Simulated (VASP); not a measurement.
# Li2Pd (P6/mmm) in VASP: further runs

Runs on Li2Pd. Level: PBEsol. Tasks: single point.

All numbers are computed with VASP 6.6.1; they aren't measurements. Logs are shortened: lines on timing, memory, paths and dates and some standing lists are left out, and cuts for length are marked.

## 1. Starting point

Symmetry: P6/mmm, No. 191, hexagonal system. The conventional cell has a = 4.136 Å, b = 4.136 Å, c = 2.668 Å, α = 90.00°, β = 90.00°, γ = 120.00°. Around Li (site symmetry -6m2) lie 5 Li at 2.39 to 2.67 Å and 6 Pd at 2.74 Å. Pd (site symmetry 6/mmm) has 2 Pd at 2.67 Å and 12 Li at 2.74 Å as nearest neighbours.

## 2. Single point, PBEsol

INCAR reads:

```
PREC = Accurate
ENCUT = 520
EDIFF = 1E-7
ISMEAR = -1
SIGMA = 0.1
LREAL = False
LASPH = True
NELM = 60
ALGO = Normal
ISIF = 2
LWAVE = False
LCHARG = True
GGA = PS
LELF = True
LVHAR = True
NBANDS = 15
```

KPOINTS reads:

```
regular mesh
0
Gamma
  8 8 11
```

POSCAR reads:

```
Li2Pd
1.0
    4.1358125510      0.0000000000      0.0000000000
   -2.0679062755      3.5817184849      0.0000000000
    0.0000000000      0.0000000000      2.6683925601
Li Pd
2 1
Direct
    0.3333333333      0.6666666667      0.5000000000
    0.6666666667      0.3333333333      0.5000000000
    0.0000000000      0.0000000000      0.0000000000
```

Potentials or basis: VASP PAW PBE potentials, release 64 (Li_sv, Pd).

Started as:

```console
cat potpaw_PBE.64/Li_sv/POTCAR potpaw_PBE.64/Pd/POTCAR > POTCAR
mpirun -np 1 vasp_std > vasp.out
```

OUTCAR:

```text
PREC = Accurate
   ENCUT = 520
   EDIFF = 1E-7
   ISMEAR = -1
   LREAL = False
   LASPH = True
   NELM = 60
   ISIF = 2
   GGA = PS

 ion  position               nearest neighbor table
   1  0.333  0.667  0.500-   2 2.39   2 2.39   2 2.39   3 2.74   3 2.74   3 2.74   3 2.74   3 2.74
                             3 2.74
   2  0.667  0.333  0.500-   1 2.39   1 2.39   1 2.39   3 2.74   3 2.74   3 2.74   3 2.74   3 2.74
                             3 2.74
   3  0.000  0.000  0.000-   1 2.74   1 2.74   2 2.74   2 2.74   1 2.74   2 2.74   1 2.74   2 2.74
                             2 2.74   2 2.74   1 2.74   1 2.74

  LATTYP: Found a hexagonal cell.
 ALAT       =     4.1358125510
 C/A-ratio  =     0.6451918522

  Lattice vectors:

 A1 = (   4.1358125510,   0.0000000000,   0.0000000000)
 A2 = (  -2.0679062755,   3.5817184849,   0.0000000000)
 A3 = (   0.0000000000,   0.0000000000,   2.6683925601)

Analysis of symmetry for initial positions (statically):
=====================================================================
 Subroutine PRICEL returns:
 Original cell was already a primitive cell.

 Routine SETGRP: Setting up the symmetry group for a
 hexagonal supercell.

 Subroutine GETGRP returns: Found 24 space group operations
 (whereof 24 operations were pure point group operations)
 out of a pool of 24 trial point group operations.

The static configuration has the point symmetry D_6h.

Analysis of symmetry for dynamics (positions and initial velocities):
=====================================================================
 Subroutine PRICEL returns:
 Original cell was already a primitive cell.

 Routine SETGRP: Setting up the symmetry group for a
 hexagonal supercell.

 Subroutine GETGRP returns: Found 24 space group operations
 (whereof 24 operations were pure point group operations)
 out of a pool of 24 trial point group operations.

The dynamic configuration has the point symmetry D_6h.

 Subroutine INISYM returns: Found 24 space group operations
 (whereof 24 operations are pure point group operations),
 and found     1 'primitive' translations

----------------------------------------------------------------------------------------

                                     Primitive cell

  volume of cell :      39.5277

  direct lattice vectors                    reciprocal lattice vectors
     4.135812551  0.000000000  0.000000000     0.241790455  0.139597794  0.000000000
    -2.067906275  3.581718485  0.000000000     0.000000000  0.279195588  0.000000000
     0.000000000  0.000000000  2.668392560     0.000000000  0.000000000  0.374757453

  length of vectors
     4.135812551  4.135812335  2.668392560     0.279195574  0.279195588  0.374757453

  position of ions in fractional coordinates (direct lattice)
     0.333333333  0.666666667  0.500000000
     0.666666667  0.333333333  0.500000000
     0.000000000  0.000000000  0.000000000

  ion indices of the primitive-cell ions
   primitive index   ion index
                 1           1
                 2           2
                 3           3

----------------------------------------------------------------------------------------

 KPOINTS: regular mesh

Automatic generation of k-mesh.
 Grid dimensions read from file:
 generate k-points for:    8    8   11

 Generating k-lattice:

  Cartesian coordinates                     Fractional coordinates (reciprocal lattice)
     0.030223807  0.017449724  0.000000000     0.125000000  0.000000000  0.000000000
     0.000000000  0.034899449  0.000000000     0.000000000  0.125000000  0.000000000
     0.000000000  0.000000000  0.034068859     0.000000000  0.000000000  0.090909091

  Length of vectors
     0.034899447  0.034899449  0.034068859

  Shift w.r.t. Gamma in fractional coordinates (k-lattice)
     0.000000000  0.000000000  0.000000000

 Subroutine IBZKPT returns following result:
 ===========================================

 Found     60 irreducible k-points:

 Following reciprocal coordinates:
            Coordinates               Weight
  0.000000  0.000000  0.000000      1.000000
  0.125000  0.000000  0.000000      6.000000
  0.250000  0.000000  0.000000      6.000000
  0.375000 -0.000000  0.000000      6.000000
  0.500000  0.000000  0.000000      3.000000
  0.125000  0.125000  0.000000      6.000000
[... 16 lines left out ...]
  0.250000  0.000000  0.181818     12.000000
  0.375000 -0.000000  0.181818     12.000000
 [... further k-points ...]
   k-points           NKPTS =     60   k-points in BZ     NKDIM =     60   number of bands    NBANDS=     15
   number of dos      NEDOS =    301   number of ions     NIONS =      3
   total plane-waves  NPLWV =  20480
   dimension x,y,z NGX =    32 NGY =   32 NGZ =   20
   dimension x,y,z NGXF=    64 NGYF=   64 NGZF=   40
   ions per type =               2   1
   NGX,Y,Z   is equivalent  to a cutoff of  12.86, 12.86, 12.46 a.u.
   NGXF,Y,Z  is equivalent  to a cutoff of  25.73, 25.73, 24.92 a.u.
 SYSTEM =  unknown system
   PREC   = accura    normal or accurate (medium, high low for compatibility)
   ISTART =      0    job   : 0-new  1-cont  2-samecut
   ICHARG =      2    charge: 1-file 2-atom 10-const
   ISPIN  =      1    spin polarized calculation?
   LNONCOLLINEAR =      F non collinear calculations
   LSORBIT =      F    spin-orbit coupling
   LASPH  =      T    aspherical Exc in radial PAW
   ENCUT  =  520.0 eV  38.22 Ry    6.18 a.u.   7.69  7.69  4.96*2*pi/ulx,y,z
   NELM   =     60;   NELMIN=  2; NELMDL= -5     # of ELM steps
   EDIFF  = 0.1E-06   stopping-criterion for ELM
   LREAL  =      F    real-space projection
   EDIFFG = 0.1E-05   stopping-criterion for IOM
   NSW    =      0    number of steps for IOM
   IBRION =     -1    ionic relax: 0-MD 1-quasi-New 2-CG
   NFREE  =      0    steps in history (QN), initial steepest desc. (CG)
   ISIF   =      2    stress and relaxation
   ISYM   =      2    0-nonsym 1-usesym 2-fastsym
   POTIM  = 0.5000    time-step for ionic-motion
   TEBEG  =    0.0;   TEEND  =   0.0 temperature during run
   PSTRESS=    0.0 pullay stress
   NELECT =      16.0000    total number of electrons
   NUPDOWN=      -1.0000    fix difference up-down
   EMIN   =  10.00;   EMAX   =-10.00  energy-range for DOS
   EFERMI =   0.00;   METHOD = LEGACY
   ISMEAR =    -1;   SIGMA  =   0.10  broadening in eV -4-tet -1-fermi 0-gaus
   EFERMI_NEDOS =   21; number of points for ismear=-14 and -15
   IALGO  =     38    algorithm
   IMIX   =      4    mixing-type and parameters
     AMIX     =   0.40;   BMIX     =  1.00
     AMIX_MAG =   1.60;   BMIX_MAG =  1.00
  volume/ion in A,a.u.               =      13.18        88.92
  Fermi-wavevector in a.u.,A,eV,Ry     =   1.211009  2.288476 19.953537  1.466544
  Thomas-Fermi vector in A             =   2.346538
   LORBIT       =      0    0 simple, 1 ext, 2 COOP (PROOUT), +10 PAW based schemes
   GGA     = PS    functional components
   LHFCALC =     F    Hartree Fock is set to
   AEXX    =    0.0000 exact exchange contribution
   IVDW    =     0    specifies the selected vdW correction
   LEPSILON=     F    determine dielectric tensor
   LRPA    =     F    only Hartree local field effects (RPA)
 non-spin polarized calculation
  energy-cutoff  :      520.00
  volume of cell :       39.53
 maximum number of plane-waves:      1102
 NGX is ok and might be reduce to    32
   NGX = 15   NGY = 15   NGZ =  9

 number of electron      15.9999999 magnetization

 Free energy of the ion-electron system (eV)
  ---------------------------------------------------
  ext. energy  EPLUGINS =         0.00000000
  ---------------------------------------------------
  free energy    TOTEN  =       -10.90633217 eV

  energy without entropy =      -10.88915525  energy(sigma->0) =      -10.89774371

 E-fermi :   4.9416     XC(G=0): -10.2155

 val. band max:        4.8936262972   @ k =   0.3750   0.1250   0.1818
 cond. band min:       4.9450583598   @ k =   0.5000   0.0000   0.2727
 fundamental gap:      0.0514320626
 Fermi energy:         4.9415594139

 k-point     1 :       0.0000    0.0000    0.0000
  band No.  band energies     occupation
      1     -40.1772      2.00000
      2     -40.0519      2.00000
      3      -0.4314      2.00000
      4       1.0243      2.00000
      5       1.8053      2.00000
      6       1.8053      2.00000
      7       3.8247      1.99997
      8       3.8247      1.99997
      9       9.2328      0.00000
     10       9.2328      0.00000
     11      10.7196      0.00000
     12      10.7196      0.00000
     13      14.3990      0.00000
     14      15.8712      0.00000
     15      16.6382      0.00000

 k-point     2 :       0.1250    0.0000    0.0000
  band No.  band energies     occupation
      1     -40.1728      2.00000
      2     -40.0561      2.00000
      3      -0.3206      2.00000
      4       1.0643      2.00000
      5       1.8043      2.00000
      6       1.8977      2.00000
      7       3.8099      1.99998
      8       3.8218      1.99997
      9       7.9312      0.00000
     10       8.2564      0.00000
     11      11.5821      0.00000
     12      11.9174      0.00000
     13      14.7475      0.00000
     14      16.4560      0.00000
     15      16.8724      0.00000

 k-point     3 :       0.2500    0.0000    0.0000
  band No.  band energies     occupation
      1     -40.1609      2.00000
      2     -40.0677      2.00000
      3      -0.0530      2.00000
      4       1.2023      2.00000
      5       1.8523      2.00000
      6       2.1522      2.00000
      7       3.7747      1.99998
      8       3.8149      1.99997
      9       6.1215      0.00002
     10       7.0245      0.00000
     11      12.1647      0.00000
     12      13.8348      0.00000
     13      15.6894      0.00000
     14      17.5466      0.00000
     15      18.1503      0.00000
[... 343 lines left out ...]
 k-point    23 :       0.2500    0.0000    0.1818
  band No.  band energies     occupation
      1     -40.1518      2.00000
      2     -40.0600      2.00000
      3       0.7685      2.00000
      4       1.7054      2.00000
      5       2.0092      2.00000
      6       2.3170      2.00000
      7       2.9078      2.00000
      8       2.9134      2.00000
      9       7.0701      0.00000
     10       8.2208      0.00000
     11      12.0944      0.00000
     12      14.1520      0.00000
     13      14.4059      0.00000
     14      14.8996      0.00000
     15      18.9616      0.00000

 k-point    24 :       0.3750   -0.0000    0.1818
  band No.  band energies     occupation
      1     -40.1360      2.00000
      2     -40.0757      2.00000
      3       1.1260      2.00000
      4       1.7608      2.00000
      5       2.1467      2.00000
      6       2.5592      2.00000
      7       2.8517      2.00000
      8       3.0077      2.00000
      9       5.4241      0.01592
     10       7.4343      0.00000
     11      12.2604      0.00000
     12      14.8039      0.00000
     13      15.5413      0.00000
     14      16.5763      0.00000
     15      20.3442      0.00000

 [... further k-points ...]
[... 5 lines left out ...]
  --------------------------------------------------------------------------------------
  -------------------------------------------------------------------------------------
  Total        0.4429738      0.4429737      0.0735145      0.0000000      0.0000000      0.0000000
  in kB       17.9550495     17.9550470      2.9797633      0.0000000      0.0000000      0.0000000
  external PRESSURE =      12.9632866 kB  Pullay stress =       0.0000000 kB

 VOLUME and BASIS-vectors are now :
 -----------------------------------------------------------------------------
  energy-cutoff  :      520.00
  volume of cell :       39.53
      direct lattice vectors                 reciprocal lattice vectors
     4.135812551  0.000000000  0.000000000     0.241790455  0.139597794  0.000000000
    -2.067906275  3.581718485  0.000000000     0.000000000  0.279195588  0.000000000
     0.000000000  0.000000000  2.668392560     0.000000000  0.000000000  0.374757453

 POSITION                                       TOTAL-FORCE (eV/Angst)
 -----------------------------------------------------------------------------------
     -0.00000      2.38781      1.33420         0.000000     -0.000000      0.000000
      2.06791      1.19391      1.33420        -0.000000      0.000000      0.000000
      0.00000      0.00000      0.00000         0.000000      0.000000      0.000000
 -----------------------------------------------------------------------------------
    total drift:                                0.000000     -0.000000     -0.000000

  FREE ENERGIE OF THE ION-ELECTRON SYSTEM (eV)
  ---------------------------------------------------
  free  energy   TOTEN  =       -10.9063321653 eV

  energy  without entropy=      -10.8891552503  energy(sigma->0) =      -10.89774371
```

It took 30 s on 1 thread of Intel Xeon Platinum 8259CL at 2.50GHz (Skylake/Cascade Lake), shared host; peak memory 0.17 GiB.

What came out:

| Quantity | Value |
| --- | --- |
| Free energy | -10.9063 eV |
| Band gap on the k mesh | none (metal or under the smearing width) |

Levels at points of the mesh, in eV from the Fermi level:
| k point | band 6 | band 7 | band 8 | band 9 | band 10 | band 11 |
| --- | --- | --- | --- | --- | --- | --- |
| (0.00, 0.00, 0.00) | -3.14 | -1.12 | -1.12 | 4.29 | 4.29 | 5.78 |
| (0.50, 0.00, 0.00) | -1.88 | -1.76 | -1.22 | -1.14 | 0.78 | 7.45 |

Caveat: the cutoff is under 1.25 times the usual one of these potentials, so pressure, stress and relaxed cells hold a basis-set (Pulay) error; the PAW data sets were made with another functional, which shifts forces and pressure a little.

## 3. Single point, PBEsol

This run uses another cell than the first one, of 13.60 Å³/atom, 1.032 times its volume.

INCAR reads:

```
ALGO = Normal
EDIFF = 1E-6
ENCUT = 520
GGA = PS
ISIF = 2
ISMEAR = -1
LASPH = True
LCHARG = False
LREAL = False
LWAVE = False
NBANDS = 15
NELM = 60
PREC = Accurate
SIGMA = 0.1
```

KPOINTS reads:

```
k-points
0
Gamma
  8 8 11
```

POSCAR reads:

```
Li2Pd
1.0
    4.1793506194      0.0000000000      0.0000000000
   -2.0896753097      3.6194235555      0.0000000000
    0.0000000000      0.0000000000      2.6964829672
Li Pd
2 1
Direct
    0.3333333333      0.6666666667      0.5000000000
    0.6666666667      0.3333333333      0.5000000000
    0.0000000000      0.0000000000      0.0000000000
```

Potentials or basis: VASP PAW PBE potentials, release 64 (Li_sv, Pd).

Started as:

```console
cat potpaw_PBE.64/Li_sv/POTCAR potpaw_PBE.64/Pd/POTCAR > POTCAR
mpirun -np 1 vasp_std > vasp.out
```

OUTCAR:

```text
EDIFF = 1E-6
   ENCUT = 520
   GGA = PS
   ISIF = 2
   ISMEAR = -1
   LASPH = True
   LREAL = False
   NELM = 60
   PREC = Accurate

 ion  position               nearest neighbor table
   1  0.333  0.667  0.500-   2 2.41   2 2.41   2 2.41   3 2.76   3 2.76   3 2.76   3 2.76   3 2.76
                             3 2.76
   2  0.667  0.333  0.500-   1 2.41   1 2.41   1 2.41   3 2.76   3 2.76   3 2.76   3 2.76   3 2.76
                             3 2.76
   3  0.000  0.000  0.000-   1 2.76   1 2.76   2 2.76   2 2.76   1 2.76   2 2.76   1 2.76   2 2.76
                             2 2.76   2 2.76   1 2.76   1 2.76

  LATTYP: Found a hexagonal cell.
 ALAT       =     4.1793506194
 C/A-ratio  =     0.6451918522

  Lattice vectors:

 A1 = (   4.1793506194,   0.0000000000,   0.0000000000)
 A2 = (  -2.0896753097,   3.6194235555,   0.0000000000)
 A3 = (   0.0000000000,   0.0000000000,   2.6964829672)

Analysis of symmetry for initial positions (statically):
=====================================================================
 Subroutine PRICEL returns:
 Original cell was already a primitive cell.

 Routine SETGRP: Setting up the symmetry group for a
 hexagonal supercell.
[... 179 lines left out ...]
      1     -40.4697      2.00000
      2     -40.3567      2.00000
      3      -0.5875      2.00000
      4       0.9028      2.00000
      5       1.6549      2.00000
      6       1.6549      2.00000
      7       3.5777      1.99997
      8       3.5777      1.99997
      9       8.9078      0.00000
     10       8.9078      0.00000
     11      10.3366      0.00000
     12      10.3366      0.00000
     13      13.9348      0.00000
     14      15.2823      0.00000
[... 401 lines left out ...]
      2     -40.3780      2.00000
      3       0.9600      2.00000
      4       1.6100      2.00000
      5       1.9665      2.00000
      6       2.3750      2.00000
      7       2.6544      2.00000
      8       2.8003      2.00000
      9       5.1456      0.01853
     10       7.1394      0.00000
     11      11.8059      0.00000
     12      14.3534      0.00000
     13      15.0882      0.00000
     14      16.0953      0.00000
     15      19.7667      0.00000

 [... further k-points ...]
[... 5 lines left out ...]
  --------------------------------------------------------------------------------------
  -------------------------------------------------------------------------------------
  Total        0.0453367      0.0453366     -0.5379904      0.0000000     -0.0000000     -0.0000000
  in kB        1.7807959      1.7807956    -21.1319311      0.0000000     -0.0000000     -0.0000000
  external PRESSURE =      -5.8567799 kB  Pullay stress =       0.0000000 kB

 VOLUME and BASIS-vectors are now :
 -----------------------------------------------------------------------------
  energy-cutoff  :      520.00
  volume of cell :       40.79
      direct lattice vectors                 reciprocal lattice vectors
     4.179350619  0.000000000  0.000000000     0.239271622  0.138143545  0.000000000
    -2.089675310  3.619423556  0.000000000     0.000000000  0.276287090  0.000000000
     0.000000000  0.000000000  2.696482967     0.000000000  0.000000000  0.370853446

 POSITION                                       TOTAL-FORCE (eV/Angst)
 -----------------------------------------------------------------------------------
     -0.00000      2.41295      1.34824         0.000000      0.000000     -0.000000
      2.08968      1.20647      1.34824        -0.000000     -0.000000      0.000000
      0.00000      0.00000      0.00000        -0.000000      0.000000      0.000000
 -----------------------------------------------------------------------------------
    total drift:                                0.000000     -0.000000     -0.000000

  FREE ENERGIE OF THE ION-ELECTRON SYSTEM (eV)
  ---------------------------------------------------
  free  energy   TOTEN  =       -10.9105560325 eV

  energy  without entropy=      -10.8929195362  energy(sigma->0) =      -10.90173778
```

OSZICAR:

```text
N       E                     dE             d eps       ncg     rms          rms(c)
DAV:   1     0.750600280625E+02    0.75060E+02   -0.70787E+03  1808   0.110E+03
DAV:   2    -0.416775482540E+01   -0.79228E+02   -0.71702E+02  2171   0.239E+02
DAV:   3    -0.112706667038E+02   -0.71029E+01   -0.69703E+01  3450   0.483E+01
DAV:   4    -0.113639966607E+02   -0.93330E-01   -0.93295E-01  2024   0.781E+00
DAV:   5    -0.113653799528E+02   -0.13833E-02   -0.13832E-02  2650   0.753E-01    0.575E+00
DAV:   6    -0.110978493559E+02    0.26753E+00   -0.21671E+00  1982   0.142E+01    0.232E+00
DAV:   7    -0.109231231306E+02    0.17473E+00   -0.35488E-01  1947   0.586E+00    0.761E-01
DAV:   8    -0.109119309015E+02    0.11192E-01   -0.18488E-02  2647   0.885E-01    0.354E-01
DAV:   9    -0.109104887634E+02    0.14421E-02   -0.67503E-03  2347   0.734E-01    0.766E-02
DAV:  10    -0.109105609136E+02   -0.72150E-04   -0.16147E-04  2237   0.120E-01    0.220E-02
DAV:  11    -0.109105562401E+02    0.46735E-05   -0.31037E-05  2430   0.549E-02    0.244E-03
DAV:  12    -0.109105560325E+02    0.20761E-06   -0.51561E-07  1735   0.753E-03
   1 F= -.10910556E+02 E0= -.10901738E+02  d E =-.176365E-01
```

Run time: 28 s. Hardware: 1 thread of Intel Xeon Platinum 8259CL at 2.50GHz (Skylake/Cascade Lake), shared host; peak memory 0.17 GiB.

What came out:

```
Free energy            : -10.9106 eV
Band gap on the k mesh : none (metal or under the smearing width)
```

Levels at points of the mesh, in eV from the Fermi level:
```tsv
k point	band 6	band 7	band 8	band 9	band 10	band 11
(0.00, 0.00, 0.00)	-3.02	-1.10	-1.10	4.23	4.23	5.66
(0.50, 0.00, 0.00)	-1.83	-1.73	-1.19	-1.12	0.80	7.23
```

Caveat: the cutoff is under 1.25 times the usual one of these potentials, so pressure, stress and relaxed cells hold a basis-set (Pulay) error; the PAW data sets were made with another functional, which shifts forces and pressure a little.
